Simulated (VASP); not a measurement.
# ZnCu2SnS4: formation energy of Sn on the Cu site, part 5 of 5

Wanted: what Sn on the Cu site costs in ZnCu2SnS4 and how the lattice relaxes round it. The start is a cell from a database of measured crystal structures.

VASP 6.6.1, plane waves and PAW; the level of theory is named at each step.

So far. Step 5 (Reference Cu): The run ended after 9 ionic steps, 0.000 eV above its first step, once forces and stress met EDIFFG = -0.02. Step 5 (Reference Cu): Energy at zero smearing: -3.72707 eV.

## 7. Going on with the relaxation (continued)

Level of this step: PBE, no spin polarisation; plane waves and PAW (Sn, Zn, Cu, S) (VASP).

OUTCAR, selected parts (step 7):

```text
   k-points           NKPTS =     18   k-points in BZ     NKDIM =     18   number of bands    NBANDS=    144

   NELECT =     241.0000    total number of electrons

 E-fermi :   5.1739

 k-point     1 :       0.0000    0.0000    0.0000
  band No.  band energies     occupation
    ...
    119       4.3108      2.00000
    120       4.3753      2.00000
    121       4.6168      2.00059
    122       4.8569      2.04754
    123       4.8570      2.04756
    124       5.5046     -0.04121
    125       6.0034     -0.00000
    126       6.0567     -0.00000
    127       6.0567     -0.00000
    128       6.5820     -0.00000
    ...

  Total       13.3168711     13.3168711     13.5342522     -0.0000012     -0.0000000     -0.0000000
  in kB       32.6473319     32.6473319     33.1802585     -0.0000030     -0.0000000     -0.0000000
  external PRESSURE =      32.8249741 kB  Pullay stress =       0.0000000 kB

 POSITION                                       TOTAL-FORCE (eV/Angst)
 -----------------------------------------------------------------------------------
      5.44450      5.35943     -5.33326        -0.008005     -0.013567     -0.006456
      2.84715      2.70898     -0.12511         0.013567     -0.008005      0.006456
      8.09495      2.76207     -0.12511        -0.013567      0.008005      0.006456
      5.49760      0.11162     -5.33326         0.008005      0.013567     -0.006456
      5.47105     -2.73553      2.72919         0.000000     -0.000000      0.000000
      2.73553      0.00000      2.69282         0.000000     -0.000000      0.001496
      5.47105      2.73553     -2.72919         0.000000     -0.000000      0.000000
      5.47105     -2.73553     -2.72919         0.000000     -0.000000      0.000000
      8.20658      0.00000     -8.15120         0.000000     -0.000000     -0.001496
      8.20658      0.00000     -2.74585         0.000000     -0.000000      0.015638
      2.73553      0.00000     -2.71252         0.000000     -0.000000     -0.015638
      5.47105      2.73553     -8.18757         0.000000     -0.000000      0.000000
      0.08011     -0.05029     10.85300         0.011060      0.011009      0.020585
      8.25687     -2.65541     -5.39462        -0.011009      0.011060     -0.020585
      8.15628      2.65541     -5.39462         0.011009     -0.011060     -0.020585
      5.39094      0.05029     -0.06375        -0.011060     -0.011009      0.020585
      1.60328      1.26258      4.32052         0.012388      0.000090     -0.024008
      9.68650     -1.23942     -1.49119         0.011894      0.002245      0.006035
      4.15992     -1.27166     -1.44400         0.003971      0.010595     -0.001130
      6.89949      1.47172     -6.89363         0.001887      0.013062     -0.007725
      6.94400     -1.13225      1.13785        -0.000090      0.012388      0.024008
      9.47824      1.42439     -4.01438        -0.010595      0.003971      0.001130
      3.97495      1.47992     -3.96719        -0.002245      0.011894     -0.006035
      6.73486      4.16397     -9.48150        -0.013062      0.001887      0.007725
[...]
-----------------------------------------------------------------------------------
    total drift:                                0.001249      0.001468      0.000231

  FREE ENERGIE OF THE ION-ELECTRON SYSTEM (eV)
  ---------------------------------------------------
  free  energy   TOTEN  =      -128.3404219152 eV

  energy  without entropy=     -128.3517589949  energy(sigma->0) =     -128.34420094

[... 6 parts as in an earlier step ...]

[... 11 further parts left out ...]
```

This run has no spin polarisation, so a moment on Cu, if there is one, isn't seen. Its electron count is odd, so without a moment it is a metal by construction.

Relaxation path:

```tsv
step	energy less that of the first step (eV)	largest force (eV/Å)
1	0.0000	0.1287
2	-0.0016	0.1112
3	-0.0050	0.0632
4	-0.0064	0.1433
5	-0.0067	0.1090
6	-0.0084	0.0973
7	-0.0120	0.0558
8	-0.0129	0.0846
9	-0.0135	0.0646
10	-0.0152	0.0505
11	-0.0174	0.0459
12	-0.0188	0.0270
```

The atoms that moved most (Å):

```tsv
atom	dx	dy	dz	length
Zn6	0.000	0.000	0.064	0.064
Zn9	0.000	0.000	-0.064	0.064
S21	-0.004	-0.027	-0.032	0.042
S17	-0.027	0.004	0.032	0.042
S31	0.004	0.027	-0.032	0.042
S27	0.027	-0.004	0.032	0.042
Sn4	-0.002	0.029	0.025	0.038
Sn2	0.029	0.002	-0.025	0.038
```

The relaxed structure:

```
Sn Zn Cu S
1.0
     0.00000    0.00000   10.91675
     5.47105   -5.47105    0.00000
     5.47105    5.47105  -10.91675
Sn Zn Cu S
5 4 7 16
Direct
  0.49883 0.00778 0.98737
  0.49631 0.01263 0.50778
  0.98076 0.48737 0.99222
  0.02409 0.49222 0.51263
  0.50000 0.75000 0.25000
  0.49667 0.25000 0.25000
  0.50000 0.25000 0.75000
  0.00000 0.75000 0.25000
  0.00333 0.75000 0.75000
  0.49847 0.75000 0.75000
  0.00153 0.25000 0.25000
  0.00000 0.25000 0.75000
  0.99689 0.01192 0.00273
  0.01776 0.99727 0.51192
  0.49392 0.50273 0.98808
  0.49143 0.48808 0.49727
  0.65768 0.03114 0.26191
  0.63538 0.99852 0.77198
  0.13168 0.49639 0.26396
  0.13357 0.49604 0.76505
  0.63537 0.73809 0.53114
  0.62867 0.73604 0.99639
  0.13512 0.22802 0.49852
  0.12752 0.23495 0.99604
  0.10377 0.00361 0.23604
  0.10348 0.00396 0.73495
  0.63386 0.46886 0.23809
  0.59142 0.50148 0.72802
  0.63808 0.27198 0.00148
  0.63543 0.26505 0.50396
  0.07309 0.76191 0.96886
  0.13588 0.76396 0.50361
```

This step gave:

```yaml
electronic_cycles: 110
electrons: 241
free_energy_toten: -128.3404 eV
energy_at_zero_smearing: -128.3442 eV
fermi_energy: 5.174 eV
```

Valence density in the ac plane at fractional y = 0.750, through the centre, with atoms of Sn and Zn and Cu and S within 0.45 Å of it. It is the smooth field of the valence electrons, not physical close to the nuclei.

Ten steps, logarithmic in the rise over the least value, from '0' (0 e/Å³) to '9' (15 e/Å³), each cell a mean:
```
4323431100000012343343210000012
4344211000000123444431100000124
4432211000000123333221100001234
3344311000001122344321000011233
6885210000001125786311000011223
9973100000001379974100000011258
8621000000113799731000001112589
3100000011235764210000122223676
0000011233333211000112333323321
0001233443211000001344443211100
0123444432100000123433432100000
1234234310000001343234210000000
2443443100000012444432100000001
3444321000000123443221100000012
3333211000000122222211100000112
2344211000000112221221000000112
6875210000000111111211000000113
9962100000001110011110000001258
8521000000111100111000000012589
2100000011121111110000011124675
0000011122222111000001222223321
0001223322111100000123443221100
0123444321100000012344442100000
2344443210000000134324421000001
```
Columns run along a (10.9 Å), rows up along c (13.4 Å). Atoms in or near the plane, at fractional coordinates: Sn at (0.50, 0.25), Zn at (0.00, 0.25), Zn at (0.00, 0.75), Cu at (0.50, 0.75), S at (0.64, 0.53), S at (0.63, 0.00), S at (0.07, 0.97), S at (0.14, 0.50).

The run ended after 12 ionic steps, 0.019 eV below its first step, once the forces on the free atoms met EDIFFG = -0.03.

The 4 first neighbours (S) lie 2.32 Å from the site in the perfect crystal and 2.70 Å on average from the atom on it after the relaxation (+16.3 %).

## 8. Putting the energies together

This step: point defect, PBE; plane waves and PAW (VASP 6.6.1).

Derived from the runs above.

Numbers from this step:

```yaml
formation_energy_of_the_neutral_defect: 2.116 eV
```

Formation energy:

```tsv
formation energy (eV)	largest move (Å)
2.116	0.3851
```

E_f is E(defect cell) less E(perfect cell), corrected for the atoms exchanged with their references.

References, in eV an atom: Sn -3.796 (crystal I4_1/amd) and Cu -3.727 (crystal Fm-3m). They were run at the supercell's cutoff and functional, without U, and count both elements from their own phases.

## 9. Results

| Property | Result |
| --- | --- |
| formation energy at charge 0 | 2.116 eV |

Sn on the Cu site costs 2.12 eV, with every exchanged atom at the energy of its element. The 4 first neighbours (S) lie 2.32 Å from the site in the perfect crystal and 2.70 Å on average from the atom on it after the relaxation (+16.3 %). With metallic smearing the value can move by tenths of an eV with the k mesh. The supercell of 32 atoms is small, so interactions between images remain.

Wall times in the study that this comes from, which may hold more runs than are used here (VASP, PBE), all on 4 MPI ranks of AMD EPYC 7R43 (Zen 3), shared host:

| run | formula | atoms | k-mesh | cutoff | wall time |
| --- | --- | --- | --- | --- | --- |
| cell relaxation | ZnCu2SnS4 | 8 | 5×5×5 | 390 eV | 6.2 min |
| SCF | ZnCu2SnS4 | 32 | 4×4×4 | 300 eV | 7.4 min |
| cell relaxation | Sn | 2 | 10×10×10 | 300 eV | 27 s |
| cell relaxation | Cu | 1 | 13×13×13 | 300 eV | 12 s |
| relaxation of atoms | Zn4Cu7Sn5S16 | 32 | 4×4×4 | 300 eV | 43 min |

[Lines on the potential files, build, host, timing and source positions are cut from VASP's logs without a mark.]

[Logs are printed without paths, hosts, clocks, repeated set-up lines and the standing remarks that a program may print on its own settings, such as how far it seeks lower states.]

[Hosts, paths, dates, database ids (printed as entryN), source tags and the programs' standing remarks are cut or masked in the printed files.]

[In band tables of VASP the shares of atoms and orbitals are scaled to a sum of 1 inside the atoms' spheres.]

[Runs that stopped without an error message from VASP are left out.]
